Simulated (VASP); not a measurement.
An input for VASP 6.6.1 (C):

File INCAR:

```
PREC = Accurate
ENCUT = 520
EDIFF = 1E-6
ISMEAR = 0
SIGMA = 0.1
LREAL = F
LASPH = T
NELM = 60
ALGO = Normal
ISIF = 2
LWAVE = F
LCHARG = F
GGA = PS
NBANDS = 16
```

The input KPOINTS:

```
regular mesh
0
Gamma
  15 15 5
```

POSCAR

```
C
1.0
    2.4591610318      0.0000000000      0.0000000000
   -1.2295805159      2.1291864350      0.0000000000
    0.0000000000      0.0000000000      7.3232164742
C
4
Direct
    0.0833201989      0.1666403978      0.7499988055
    0.5833201989      0.1666403978      0.2500011945
    0.9166798011      0.8333596022      0.2500011945
    0.4166798011      0.8333596022      0.7499988055
```

Potentials or basis: VASP PAW PBE potentials, release 64 (C).

Command:

```sh
$ cat potpaw_PBE.64/C/POTCAR > POTCAR
$ mpirun -np 1 vasp_std > vasp.out
```

Question: How does this run end?

Answer: The run stopped without a result. It printed:

OUTCAR:

```text
PREC = Accurate
   ENCUT = 520
   EDIFF = 1E-6
   ISMEAR = 0
   LREAL = F
   LASPH = T
   NELM = 60
   ISIF = 2
   GGA = PS

[... 39 lines left out ...]
|     E        R     R  R     R  O     O  R     R     ###     ###     ###     |
|     E        R     R  R     R  O     O  R     R     ###     ###     ###     |
|     EEEEE    RRRRRR   RRRRRR   O     O  RRRRRR       #       #       #      |
|     E        R   R    R   R    O     O  R   R                               |
|     E        R    R   R    R   O     O  R    R      ###     ###     ###     |
|     EEEEEEE  R     R  R     R  OOOOOOO  R     R     ###     ###     ###     |
|                                                                             |
|     PRICELV: current lattice and primitive lattice are incommensurate       |
|     within SYMPREC.                                                         |
|                                                                             |
|       ---->  I REFUSE TO CONTINUE WITH THIS SICK JOB ... BYE!!! <----       |
|                                                                             |
 -----------------------------------------------------------------------------
```

On the terminal:

```text
POSCAR found type information on POSCAR C
 POSCAR found :  1 types and       4 ions
[... 26 lines left out ...]

1
```

The PBEsol single point behind this (4 atoms in its input) lasted 0.5 s of wall time on one MPI rank of Intel Xeon Platinum 8259CL (Skylake/Cascade Lake). The host was shared with other jobs.
